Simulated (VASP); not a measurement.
# CuPd (Skaergaardite) (Pm-3m) in VASP: further runs

CuPd (Skaergaardite) is run at these levels: r2SCAN; tasks: single point.

Program: VASP 6.6.1. These are calculated values, not measurements. Logs are shortened: lines on timing, memory, paths and dates and some standing lists are left out, and cuts for length are marked.

### 1 The cell of the first run

It takes space group Pm-3m (No. 221, cubic). Conventional cell: a = 2.988 Å, b = 2.988 Å, c = 2.988 Å, α = 90.00°, β = 90.00°, γ = 90.00°. Within 3.4 Å of Cu (site symmetry m-3m) lie 8 Pd at 2.59 Å and 6 Cu at 2.99 Å. Pd (site symmetry m-3m) has 8 Cu at 2.59 Å and 6 Pd at 2.99 Å within 3.4 Å.

### 2 Single point, r2SCAN

File POSCAR:

```
CuPd
1.0
    2.9880000000      0.0000000000      0.0000000000
    0.0000000000      2.9880000000      0.0000000000
    0.0000000000      0.0000000000      2.9880000000
Cu Pd
1 1
Direct
    0.0000000000      0.0000000000      0.0000000000
    0.5000000000      0.5000000000      0.5000000000
```

File INCAR.step1:

```
PREC     = Accurate       # precision mode
ENCUT    = 520            # plane-wave cutoff, eV
ISMEAR   = 0              # smearing method
SIGMA    = 0.1            # smearing width, eV
LREAL    = F              # projectors in reciprocal space
LASPH    = T              # aspherical terms in the spheres
NELM     = 80             # most SCF steps
NBANDS   = 18             # bands
GGA      = PE             # functional
ALGO     = Normal         # electronic algorithm
EDIFF    = 1E-4           # SCF threshold, eV
LWAVE    = T              # write WAVECAR
LCHARG   = F              # write CHGCAR
```

File INCAR.step2:

```
PREC     = Accurate       # precision mode
ENCUT    = 520            # plane-wave cutoff, eV
EDIFF    = 1E-6           # SCF threshold, eV
ISMEAR   = 0              # smearing method
SIGMA    = 0.1            # smearing width, eV
LREAL    = F              # projectors in reciprocal space
LASPH    = T              # aspherical terms in the spheres
NELM     = 80             # most SCF steps
ALGO     = Normal         # electronic algorithm
ISIF     = 2              # what is computed and relaxed
LWAVE    = F              # write WAVECAR
LCHARG   = F              # write CHGCAR
METAGGA  = R2SCAN         # meta-GGA
LMIXTAU  = T            
NBANDS   = 18             # bands
ISTART   = 1
```

File KPOINTS:

```
regular mesh
0
Gamma
  6 6 6
```

Potentials or basis: VASP PAW PBE potentials, release 64 (Cu, Pd).

On the command line:

```bash
$ cat potpaw_PBE.64/Cu/POTCAR potpaw_PBE.64/Pd/POTCAR > POTCAR
$ cp INCAR.step1 INCAR
$ mpirun -np 1 vasp_std > vasp.out
$ cp INCAR.step2 INCAR
$ mpirun -np 1 vasp_std > vasp.out
```

OUTCAR:

```text
PREC = Accurate
   ENCUT = 520
   EDIFF = 1E-6
   ISMEAR = 0
   LREAL = F
   LASPH = T
   NELM = 80
   ISIF = 2
   METAGGA = R2SCAN
   ISTART = 1

 ion  position               nearest neighbor table
   1  0.000  0.000  0.000-   2 2.59   2 2.59   2 2.59   2 2.59   2 2.59   2 2.59   2 2.59   2 2.59

   2  0.500  0.500  0.500-   1 2.59   1 2.59   1 2.59   1 2.59   1 2.59   1 2.59   1 2.59   1 2.59

  LATTYP: Found a simple cubic cell.
 ALAT       =     2.9880000000

  Lattice vectors:

 A1 = (   2.9880000000,   0.0000000000,   0.0000000000)
 A2 = (   0.0000000000,   2.9880000000,   0.0000000000)
 A3 = (   0.0000000000,   0.0000000000,   2.9880000000)

Analysis of symmetry for initial positions (statically):
=====================================================================
 Subroutine PRICEL returns:
 Original cell was already a primitive cell.

 Routine SETGRP: Setting up the symmetry group for a
 simple cubic supercell.

 Subroutine GETGRP returns: Found 48 space group operations
 (whereof 48 operations were pure point group operations)
 out of a pool of 48 trial point group operations.

The static configuration has the point symmetry O_h .

Analysis of symmetry for dynamics (positions and initial velocities):
=====================================================================
 Subroutine PRICEL returns:
 Original cell was already a primitive cell.

 Routine SETGRP: Setting up the symmetry group for a
 simple cubic supercell.

 Subroutine GETGRP returns: Found 48 space group operations
 (whereof 48 operations were pure point group operations)
 out of a pool of 48 trial point group operations.

The dynamic configuration has the point symmetry O_h .

 Subroutine INISYM returns: Found 48 space group operations
 (whereof 48 operations are pure point group operations),
 and found     1 'primitive' translations

----------------------------------------------------------------------------------------

                                     Primitive cell

  volume of cell :      26.6773

  direct lattice vectors                    reciprocal lattice vectors
     2.988000000  0.000000000  0.000000000     0.334672021  0.000000000  0.000000000
     0.000000000  2.988000000  0.000000000     0.000000000  0.334672021  0.000000000
[... 74 lines left out ...]
   ISPIN  =      1    spin polarized calculation?
   LNONCOLLINEAR =      F non collinear calculations
   LSORBIT =      F    spin-orbit coupling
   LASPH  =      T    aspherical Exc in radial PAW
   ENCUT  =  520.0 eV  38.22 Ry    6.18 a.u.   5.56  5.56  5.56*2*pi/ulx,y,z
   NELM   =     80;   NELMIN=  2; NELMDL=  0     # of ELM steps
   EDIFF  = 0.1E-05   stopping-criterion for ELM
   LREAL  =      F    real-space projection
   EDIFFG = 0.1E-04   stopping-criterion for IOM
   NSW    =      0    number of steps for IOM
   IBRION =     -1    ionic relax: 0-MD 1-quasi-New 2-CG
   NFREE  =      0    steps in history (QN), initial steepest desc. (CG)
   ISIF   =      2    stress and relaxation
   ISYM   =      2    0-nonsym 1-usesym 2-fastsym
   POTIM  = 0.5000    time-step for ionic-motion
   TEBEG  =    0.0;   TEEND  =   0.0 temperature during run
   PSTRESS=    0.0 pullay stress
   NELECT =      21.0000    total number of electrons
   NUPDOWN=      -1.0000    fix difference up-down
   EMIN   =  10.00;   EMAX   =-10.00  energy-range for DOS
   EFERMI =   0.00;   METHOD = LEGACY
   ISMEAR =     0;   SIGMA  =   0.10  broadening in eV -4-tet -1-fermi 0-gaus
   EFERMI_NEDOS =   21; number of points for ismear=-14 and -15
   IALGO  =     38    algorithm
   IMIX   =      4    mixing-type and parameters
     AMIX     =   0.40;   BMIX     =  1.00
     AMIX_MAG =   1.60;   BMIX_MAG =  1.00
  volume/ion in A,a.u.               =      13.34        90.01
  Fermi-wavevector in a.u.,A,eV,Ry     =   1.511590  2.856491 31.088010  2.284904
  Thomas-Fermi vector in A             =   2.621627
   LORBIT       =      0    0 simple, 1 ext, 2 COOP (PROOUT), +10 PAW based schemes
   METAGGA = R2SCAN    functional components
   LHFCALC =     F    Hartree Fock is set to
   AEXX    =    0.0000 exact exchange contribution
   IVDW    =     0    specifies the selected vdW correction
   LEPSILON=     F    determine dielectric tensor
   LRPA    =     F    only Hartree local field effects (RPA)
 non-spin polarized calculation
 Gauss-broadening in eV      SIGMA  =   0.10
  energy-cutoff  :      520.00
  volume of cell :       26.68
 maximum number of plane-waves:       739
 NGX is ok and might be reduce to    24
   NGX = 11   NGY = 11   NGZ = 11

 number of electron      21.0000025 magnetization

 Free energy of the ion-electron system (eV)
  ---------------------------------------------------
  ext. energy  EPLUGINS =         0.00000000
  ---------------------------------------------------
  free energy    TOTEN  =       -34.05039487 eV

  energy without entropy =      -34.05013956  energy(sigma->0) =      -34.05026722

 E-fermi :   8.3828     XC(G=0): -13.8743

 val. band max:        8.2139672004   @ k =   0.5000   0.5000   0.0000
 cond. band min:       8.5791980877   @ k =   0.3333   0.3333   0.1667
 fundamental gap:      0.3652308874
 Fermi energy:         8.3827875741

 k-point     1 :       0.0000    0.0000    0.0000
  band No.  band energies     occupation
      1       0.3051      2.00000
      2       3.5423      2.00000
      3       3.5423      2.00000
      4       5.7269      2.00000
      5       5.7269      2.00000
      6       5.7269      2.00000
[... 397 lines left out ...]
      5       5.5612      2.00000
      6       5.5612      2.00000
[... 10 lines left out ...]
     17      17.9410      0.00000
     18      19.9089      0.00000

------------------------ aborting loop because EDIFF is reached ----------------------------------------

  FORCE on cell =-STRESS in cart. coord.  units (eV):
  Direction    XX          YY          ZZ          XY          YZ          ZX
  --------------------------------------------------------------------------------------
  -------------------------------------------------------------------------------------
  Total       -0.0534516     -0.0534516     -0.0534516      0.0000000      0.0000000      0.0000000
  in kB       -3.2101826     -3.2101826     -3.2101826      0.0000000      0.0000000      0.0000000
  external PRESSURE =      -3.2101826 kB  Pullay stress =       0.0000000 kB

 VOLUME and BASIS-vectors are now :
 -----------------------------------------------------------------------------
  energy-cutoff  :      520.00
  volume of cell :       26.68
      direct lattice vectors                 reciprocal lattice vectors
     2.988000000  0.000000000  0.000000000     0.334672021  0.000000000  0.000000000
     0.000000000  2.988000000  0.000000000     0.000000000  0.334672021  0.000000000
     0.000000000  0.000000000  2.988000000     0.000000000  0.000000000  0.334672021

 POSITION                                       TOTAL-FORCE (eV/Angst)
 -----------------------------------------------------------------------------------
      0.00000      0.00000      0.00000         0.000000      0.000000      0.000000
      1.49400      1.49400      1.49400         0.000000      0.000000      0.000000
 -----------------------------------------------------------------------------------
    total drift:                                0.000000      0.000000     -0.000000

  FREE ENERGIE OF THE ION-ELECTRON SYSTEM (eV)
  ---------------------------------------------------
  free  energy   TOTEN  =       -34.0503948682 eV

  energy  without entropy=      -34.0501395648  energy(sigma->0) =      -34.05026722
```

OUTCAR.step1:

```text
PREC = Accurate
   ENCUT = 520
   ISMEAR = 0
   LREAL = F
   LASPH = T
[... 635 lines left out ...]
 -----------------------------------------------------------------------------------
      0.00000      0.00000      0.00000         0.000000      0.000000      0.000000
      1.49400      1.49400      1.49400         0.000000      0.000000      0.000000
 -----------------------------------------------------------------------------------
    total drift:                                0.000000      0.000000     -0.000000

  FREE ENERGIE OF THE ION-ELECTRON SYSTEM (eV)
  ---------------------------------------------------
  free  energy   TOTEN  =        -9.1840498080 eV

  energy  without entropy=       -9.1833914169  energy(sigma->0) =       -9.18372061
```

OSZICAR.step1:

```text
N       E                     dE             d eps       ncg     rms          rms(c)
DAV:   1     0.109912198400E+03    0.10991E+03   -0.10189E+04   788   0.162E+03
DAV:   2    -0.609859439610E+01   -0.11601E+03   -0.10827E+03   722   0.282E+02
DAV:   3    -0.103708550795E+02   -0.42723E+01   -0.40542E+01   836   0.610E+01
DAV:   4    -0.104419663382E+02   -0.71111E-01   -0.71061E-01   888   0.650E+00
DAV:   5    -0.104448225808E+02   -0.28562E-02   -0.28561E-02   982   0.131E+00    0.125E+01
DAV:   6    -0.114949026675E+02   -0.10501E+01   -0.21545E+01   768   0.153E+02    0.989E+00
DAV:   7    -0.922247532336E+01    0.22724E+01   -0.45026E+00   902   0.842E+01    0.247E+00
DAV:   8    -0.919064456264E+01    0.31831E-01   -0.31805E-01   978   0.111E+01    0.174E+00
DAV:   9    -0.918714361691E+01    0.35009E-02   -0.13704E-02  1066   0.238E+00    0.463E-01
DAV:  10    -0.918408644107E+01    0.30572E-02   -0.12656E-02   792   0.482E+00    0.870E-02
DAV:  11    -0.918404980796E+01    0.36633E-04   -0.47957E-04   896   0.445E-01
   1 F= -.91840498E+01 E0= -.91837206E+01  d E =-.658391E-03
```

It took 22 s on 1 thread of Intel Xeon 6975P-C (Granite Rapids), shared host; peak memory 0.14 GiB.

Results:

- Free energy: -34.0504 eV
- Pressure: -0.3 GPa

Caveat: the PAW data sets were made with another functional, which shifts forces and pressure a little.

### 3 Single point, r2SCAN (volume scaled by 0.94)

File POSCAR:

```
CuPd
1.0
    2.9190062253      0.0000000000      0.0000000000
    0.0000000000      2.9190062253      0.0000000000
    0.0000000000      0.0000000000      2.9190062253
Cu Pd
1 1
Direct
    0.0000000000      0.0000000000      0.0000000000
    0.5000000000      0.5000000000      0.5000000000
```

File INCAR.step1:

```
  ALGO = Normal
  EDIFF = 1E-4
  ENCUT = 520
  GGA = PE
  ISMEAR = 0
  LASPH = True
  LCHARG = False
  LREAL = False
  LWAVE = True
  NBANDS = 18
  NELM = 60
  PREC = Accurate
  SIGMA = 0.1
```

File INCAR.step2:

```
  ALGO = Normal
  EDIFF = 1E-6
  ENCUT = 520
  ISIF = 2
  ISMEAR = 0
  ISTART = 1
  LASPH = True
  LCHARG = True
  LELF = True
  LMIXTAU = True
  LREAL = False
  LVHAR = True
  LWAVE = False
  METAGGA = R2SCAN
  NBANDS = 18
  NELM = 60
  PREC = Accurate
  SIGMA = 0.1
```

File KPOINTS:

```
k-points
0
Gamma
  14 14 14
```

Potentials or basis: VASP PAW PBE potentials, release 64 (Cu, Pd).

On the command line:

```bash
$ cat potpaw_PBE.64/Cu/POTCAR potpaw_PBE.64/Pd/POTCAR > POTCAR
$ cp INCAR.step1 INCAR
$ mpirun -np 1 vasp_std > vasp.out
$ cp INCAR.step2 INCAR
$ mpirun -np 1 vasp_std > vasp.out
```

Run time: 86 s. Hardware: 1 thread of Intel Xeon 6975P-C (Granite Rapids), shared host; peak memory 0.18 GiB.

Results (log left out):

* Free energy: -33.9705 eV
* Pressure: 13.7 GPa

Levels at points of the mesh, in eV from the Fermi level:
```tsv
k point	band 8	band 9	band 10	band 11	band 12	band 13	band 14	band 15
(0.00, 0.00, 0.00)	-1.27	-0.12	-0.12	-0.12	9.84	9.84	9.84	17.31
(0.50, 0.00, 0.00)	-2.18	-1.78	-1.14	-0.64	1.34	15.54	17.44	17.44
(0.50, 0.50, 0.00)	-0.26	0.04	0.04	0.91	0.91	7.78	7.82	17.02
(0.50, 0.50, 0.50)	-1.42	-0.20	-0.20	7.39	8.69	8.69	8.69	10.28
```

Caveat: the PAW data sets were made with another functional, which shifts forces and pressure a little.
